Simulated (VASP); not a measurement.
# Zr2AlC (P6_3/mmc) in VASP: notebook

The runs below take Zr2AlC through single point, with r2SCAN.

Program: VASP 6.6.1. These are calculated values, not measurements. Logs are shortened: lines on timing, memory, paths and dates and some standing lists are left out, and cuts for length are marked.

## 1. The cell of the first run

The structure is hexagonal, space group P6_3/mmc (No. 194). The conventional cell has a = 3.319 Å, b = 3.319 Å, c = 14.593 Å, α = 90.00°, β = 90.00°, γ = 120.00°. Within 3.4 Å of Zr (site symmetry 3m) lie 3 C at 2.30 Å and 3 Al at 3.06 Å and 9 Zr at 3.17 to 3.32 Å. Within 4.2 Å of Al (site symmetry -6m2) lie 6 Zr at 3.06 Å and 6 Al at 3.32 Å and 6 C at 4.12 Å. Within 3.0 Å of C (site symmetry -3m) lie 6 Zr at 2.30 Å.

## 2. Single point, r2SCAN

File POSCAR:

```
Zr2AlC
1.0
    3.3185047757      0.0000000000      0.0000000000
   -1.6592523879      2.8739094384      0.0000000000
    0.0000000000      0.0000000000     14.5929634324
Zr Al C
4 2 2
Direct
    0.3333333333      0.6666666667      0.0866243440
    0.6666666667      0.3333333333      0.5866243440
    0.6666666667      0.3333333333      0.9133756560
    0.3333333333      0.6666666667      0.4133756560
    0.3333333333      0.6666666667      0.7500000000
    0.6666666667      0.3333333333      0.2500000000
    0.0000000000      0.0000000000      0.0000000000
    0.0000000000      0.0000000000      0.5000000000
```

File INCAR.step1:

```
PREC = Accurate
ENCUT = 520
ISMEAR = 0
SIGMA = 0.1
LREAL = False
LASPH = True
NELM = 100
NBANDS = 41
GGA = PE
ALGO = Normal
EDIFF = 1E-4
LWAVE = True
LCHARG = False
```

File INCAR.step2:

```
PREC = Accurate
ENCUT = 520
EDIFF = 1E-7
ISMEAR = 0
SIGMA = 0.1
LREAL = False
LASPH = True
NELM = 100
ALGO = Normal
ISIF = 2
LWAVE = False
LCHARG = False
METAGGA = R2SCAN
LMIXTAU = True
NBANDS = 41
ISTART = 1
```

File KPOINTS:

```
regular mesh
0
Gamma
  12 12 4
```

Potentials or basis: VASP PAW PBE potentials, release 64 (Zr_sv, Al, C).

The run is started by

```
$ cat potpaw_PBE.64/Zr_sv/POTCAR potpaw_PBE.64/Al/POTCAR potpaw_PBE.64/C/POTCAR > POTCAR
$ cp INCAR.step1 INCAR
$ mpirun -np 1 vasp_std > vasp.out
$ cp INCAR.step2 INCAR
$ mpirun -np 1 vasp_std > vasp.out
```

OUTCAR:

```text
PREC = Accurate
   ENCUT = 520
   EDIFF = 1E-7
   ISMEAR = 0
   LREAL = False
   LASPH = True
   NELM = 100
   ISIF = 2
   METAGGA = R2SCAN
   ISTART = 1

 ion  position               nearest neighbor table
   1  0.333  0.667  0.087-   7 2.30   7 2.30   7 2.30   6 3.06   6 3.06   6 3.06   3 3.17   3 3.17
                             3 3.17
   2  0.667  0.333  0.587-   8 2.30   8 2.30   8 2.30   5 3.06   5 3.06   5 3.06   4 3.17   4 3.17
                             4 3.17
   3  0.667  0.333  0.913-   7 2.30   7 2.30   7 2.30   5 3.06   5 3.06   5 3.06   1 3.17   1 3.17
                             1 3.17
   4  0.333  0.667  0.413-   8 2.30   8 2.30   8 2.30   6 3.06   6 3.06   6 3.06   2 3.17   2 3.17
                             2 3.17
   5  0.333  0.667  0.750-   2 3.06   3 3.06   2 3.06   3 3.06   2 3.06   3 3.06
   6  0.667  0.333  0.250-   1 3.06   4 3.06   1 3.06   4 3.06   1 3.06   4 3.06
   7  0.000  0.000  0.000-   1 2.30   3 2.30   3 2.30   1 2.30   3 2.30   1 2.30
   8  0.000  0.000  0.500-   2 2.30   4 2.30   2 2.30   4 2.30   2 2.30   4 2.30

  LATTYP: Found a hexagonal cell.
 ALAT       =     3.3185047757
 C/A-ratio  =     4.3974513881

  Lattice vectors:

 A1 = (   3.3185047757,   0.0000000000,   0.0000000000)
 A2 = (  -1.6592523879,   2.8739094384,   0.0000000000)
 A3 = (   0.0000000000,   0.0000000000,  14.5929634324)

Analysis of symmetry for initial positions (statically):
=====================================================================
 Subroutine PRICEL returns:
 Original cell was already a primitive cell.

 Routine SETGRP: Setting up the symmetry group for a
 hexagonal supercell.

 Subroutine GETGRP returns: Found 24 space group operations
 (whereof 12 operations were pure point group operations)
 out of a pool of 24 trial point group operations.

The static configuration has the point symmetry D_3d.
 The point group associated with its full space group is D_6h.

Analysis of symmetry for dynamics (positions and initial velocities):
=====================================================================
 Subroutine PRICEL returns:
 Original cell was already a primitive cell.

 Routine SETGRP: Setting up the symmetry group for a
 hexagonal supercell.

 Subroutine GETGRP returns: Found 24 space group operations
 (whereof 12 operations were pure point group operations)
 out of a pool of 24 trial point group operations.

The dynamic configuration has the point symmetry D_3d.
 The point group associated with its full space group is D_6h.

 Subroutine INISYM returns: Found 24 space group operations
 (whereof 12 operations are pure point group operations),
 and found     1 'primitive' translations

----------------------------------------------------------------------------------------

                                     Primitive cell

  volume of cell :     139.1743

  direct lattice vectors                    reciprocal lattice vectors
     3.318504776  0.000000000  0.000000000     0.301340534  0.173979038  0.000000000
    -1.659252388  2.873909438  0.000000000     0.000000000  0.347958076  0.000000000
     0.000000000  0.000000000 14.592963432     0.000000000  0.000000000  0.068526177

  length of vectors
     3.318504776  3.318504776 14.592963432     0.347958076  0.347958076  0.068526177

  position of ions in fractional coordinates (direct lattice)
     0.333333333  0.666666667  0.086624344
     0.666666667  0.333333333  0.586624344
     0.666666667  0.333333333  0.913375656
     0.333333333  0.666666667  0.413375656
     0.333333333  0.666666667  0.750000000
     0.666666667  0.333333333  0.250000000
     0.000000000  0.000000000  0.000000000
     0.000000000  0.000000000  0.500000000

  ion indices of the primitive-cell ions
   primitive index   ion index
                 1           1
                 2           2
                 3           3
                 4           4
                 5           5
                 6           6
                 7           7
                 8           8

----------------------------------------------------------------------------------------

 KPOINTS: regular mesh

Automatic generation of k-mesh.
 Grid dimensions read from file:
 generate k-points for:   12   12    4

 Generating k-lattice:

  Cartesian coordinates                     Fractional coordinates (reciprocal lattice)
     0.025111711  0.014498253  0.000000000     0.083333333  0.000000000  0.000000000
     0.000000000  0.028996506  0.000000000     0.000000000  0.083333333  0.000000000
     0.000000000  0.000000000  0.017131544     0.000000000  0.000000000  0.250000000

  Length of vectors
     0.028996506  0.028996506  0.017131544

  Shift w.r.t. Gamma in fractional coordinates (k-lattice)
     0.000000000  0.000000000  0.000000000

 Subroutine IBZKPT returns following result:
 ===========================================

 Found     57 irreducible k-points:

 Following reciprocal coordinates:
            Coordinates               Weight
  0.000000  0.000000  0.000000      1.000000
  0.083333 -0.000000  0.000000      6.000000
  0.166667 -0.000000  0.000000      6.000000
  0.250000 -0.000000  0.000000      6.000000
  0.333333 -0.000000  0.000000      6.000000
  0.416667 -0.000000  0.000000      6.000000
[... 16 lines left out ...]
  0.250000 -0.000000  0.250000     12.000000
  0.333333 -0.000000  0.250000     12.000000
 [... further k-points ...]
   k-points           NKPTS =     57   k-points in BZ     NKDIM =     57   number of bands    NBANDS=     41
   number of dos      NEDOS =    301   number of ions     NIONS =      8
   total plane-waves  NPLWV =  87808
   dimension x,y,z NGX =    28 NGY =   28 NGZ =  112
   dimension x,y,z NGXF=    56 NGYF=   56 NGZF=  224
   ions per type =               4   2   2
   NGX,Y,Z   is equivalent  to a cutoff of  14.03, 14.03, 12.76 a.u.
   NGXF,Y,Z  is equivalent  to a cutoff of  28.05, 28.05, 25.52 a.u.
 SYSTEM =  unknown system
   PREC   = accura    normal or accurate (medium, high low for compatibility)
   ISTART =      1    job   : 0-new  1-cont  2-samecut
   ICHARG =      0    charge: 1-file 2-atom 10-const
   ISPIN  =      1    spin polarized calculation?
   LNONCOLLINEAR =      F non collinear calculations
   LSORBIT =      F    spin-orbit coupling
   LASPH  =      T    aspherical Exc in radial PAW
   ENCUT  =  520.0 eV  38.22 Ry    6.18 a.u.   6.17  6.17 27.13*2*pi/ulx,y,z
   NELM   =    100;   NELMIN=  2; NELMDL=  0     # of ELM steps
   EDIFF  = 0.1E-06   stopping-criterion for ELM
   LREAL  =      F    real-space projection
   EDIFFG = 0.1E-05   stopping-criterion for IOM
   NSW    =      0    number of steps for IOM
   IBRION =     -1    ionic relax: 0-MD 1-quasi-New 2-CG
   NFREE  =      0    steps in history (QN), initial steepest desc. (CG)
   ISIF   =      2    stress and relaxation
   ISYM   =      2    0-nonsym 1-usesym 2-fastsym
   POTIM  = 0.5000    time-step for ionic-motion
   TEBEG  =    0.0;   TEEND  =   0.0 temperature during run
   PSTRESS=    0.0 pullay stress
   NELECT =      62.0000    total number of electrons
   NUPDOWN=      -1.0000    fix difference up-down
   EMIN   =  10.00;   EMAX   =-10.00  energy-range for DOS
   EFERMI =   0.00;   METHOD = LEGACY
   ISMEAR =     0;   SIGMA  =   0.10  broadening in eV -4-tet -1-fermi 0-gaus
   EFERMI_NEDOS =   21; number of points for ismear=-14 and -15
   IALGO  =     38    algorithm
   IMIX   =      4    mixing-type and parameters
     AMIX     =   0.40;   BMIX     =  1.00
     AMIX_MAG =   1.60;   BMIX_MAG =  1.00
  volume/ion in A,a.u.               =      17.40       117.40
  Fermi-wavevector in a.u.,A,eV,Ry     =   1.250314  2.362751 21.269781  1.563285
  Thomas-Fermi vector in A             =   2.384314
   LORBIT       =      0    0 simple, 1 ext, 2 COOP (PROOUT), +10 PAW based schemes
   METAGGA = R2SCAN    functional components
   LHFCALC =     F    Hartree Fock is set to
   AEXX    =    0.0000 exact exchange contribution
   IVDW    =     0    specifies the selected vdW correction
   LEPSILON=     F    determine dielectric tensor
   LRPA    =     F    only Hartree local field effects (RPA)
 non-spin polarized calculation
 Gauss-broadening in eV      SIGMA  =   0.10
  energy-cutoff  :      520.00
  volume of cell :      139.17
 maximum number of plane-waves:      3786
 NGX is ok and might be reduce to    28
   NGX = 13   NGY = 13   NGZ = 55

 number of electron      61.9999999 magnetization

 Free energy of the ion-electron system (eV)
  ---------------------------------------------------
  ext. energy  EPLUGINS =         0.00000000
  ---------------------------------------------------
  free energy    TOTEN  =      -130.37293695 eV

  energy without entropy =     -130.35801830  energy(sigma->0) =     -130.36547762

 E-fermi :   8.0500     XC(G=0): -11.7595

 val. band max:        8.0478450482   @ k =   0.2500   0.0833   0.0000
 cond. band min:       8.0705903092   @ k =   0.2500   0.0833   0.2500
 fundamental gap:      0.0227452610
 Fermi energy:         8.0499822311

 k-point     1 :       0.0000    0.0000    0.0000
  band No.  band energies     occupation
      1     -42.0012      2.00000
      2     -42.0011      2.00000
      3     -41.9090      2.00000
      4     -41.9088      2.00000
      5     -19.7807      2.00000
      6     -19.7734      2.00000
[... 33 lines left out ...]
     40      11.9200      0.00000
     41      12.1354      0.00000

 k-point     2 :       0.0833   -0.0000    0.0000
  band No.  band energies     occupation
      1     -41.9951      2.00000
      2     -41.9950      2.00000
      3     -41.9057      2.00000
      4     -41.9055      2.00000
      5     -19.7687      2.00000
      6     -19.7617      2.00000
[... 957 lines left out ...]
     40      11.9238      0.00000
     41      12.1413      0.00000

 k-point    24 :       0.3333   -0.0000    0.2500
  band No.  band energies     occupation
      1     -41.9287      2.00000
      2     -41.9287      2.00000
      3     -41.8755      2.00000
      4     -41.8755      2.00000
      5     -19.7099      2.00000
      6     -19.7082      2.00000
[... 33 lines left out ...]
     40      12.0986      0.00000
     41      12.2121      0.00000

 [... further k-points ...]

------------------------ aborting loop because EDIFF is reached ----------------------------------------

  FORCE on cell =-STRESS in cart. coord.  units (eV):
  Direction    XX          YY          ZZ          XY          YZ          ZX
  --------------------------------------------------------------------------------------
  -------------------------------------------------------------------------------------
  Total        0.0310330      0.0310330      0.0205598     -0.0000000      0.0000000      0.0000000
  in kB        0.3572527      0.3572527      0.2366854     -0.0000000      0.0000000      0.0000000
  external PRESSURE =       0.3170636 kB  Pullay stress =       0.0000000 kB

 VOLUME and BASIS-vectors are now :
 -----------------------------------------------------------------------------
  energy-cutoff  :      520.00
  volume of cell :      139.17
      direct lattice vectors                 reciprocal lattice vectors
     3.318504776  0.000000000  0.000000000     0.301340534  0.173979038  0.000000000
    -1.659252388  2.873909438  0.000000000     0.000000000  0.347958076  0.000000000
     0.000000000  0.000000000 14.592963432     0.000000000  0.000000000  0.068526177

 POSITION                                       TOTAL-FORCE (eV/Angst)
 -----------------------------------------------------------------------------------
     -0.00000      1.91594      1.26411         0.000000     -0.000000      0.024459
      1.65925      0.95797      8.56059        -0.000000      0.000000      0.024459
      1.65925      0.95797     13.32886        -0.000000      0.000000     -0.024459
     -0.00000      1.91594      6.03238         0.000000     -0.000000     -0.024459
     -0.00000      1.91594     10.94472        -0.000000      0.000000      0.000000
      1.65925      0.95797      3.64824         0.000000     -0.000000      0.000000
      0.00000      0.00000      0.00000         0.000000      0.000000      0.000000
      0.00000      0.00000      7.29648         0.000000      0.000000      0.000000
 -----------------------------------------------------------------------------------
    total drift:                               -0.000000      0.000000     -0.000000

  FREE ENERGIE OF THE ION-ELECTRON SYSTEM (eV)
  ---------------------------------------------------
  free  energy   TOTEN  =      -130.3729369474 eV

  energy  without entropy=     -130.3580182950  energy(sigma->0) =     -130.36547762
```

Wall time 39 min (1 thread of Intel Xeon 8259CL, shared host); peak memory 0.5 GiB.

What came out:

* Free energy: -130.3729 eV
* Pressure: 0.0 GPa
* Largest force: 0.024 eV/Å
* Band gap on the k mesh: zero (bands 31 and 32 overlap by 2.29 eV)

Forces on the atoms (eV/Å):
```
Zr   0.000  0.000  0.024
Zr   0.000  0.000  0.024
Zr   0.000  0.000 -0.024
Zr   0.000  0.000 -0.024
Al   0.000  0.000  0.000
Al   0.000  0.000  0.000
C    0.000  0.000  0.000
C    0.000  0.000  0.000
```

Caveat: the PAW data sets were made with another functional, which shifts forces and pressure a little.

(Continued in part 2 of 2.)
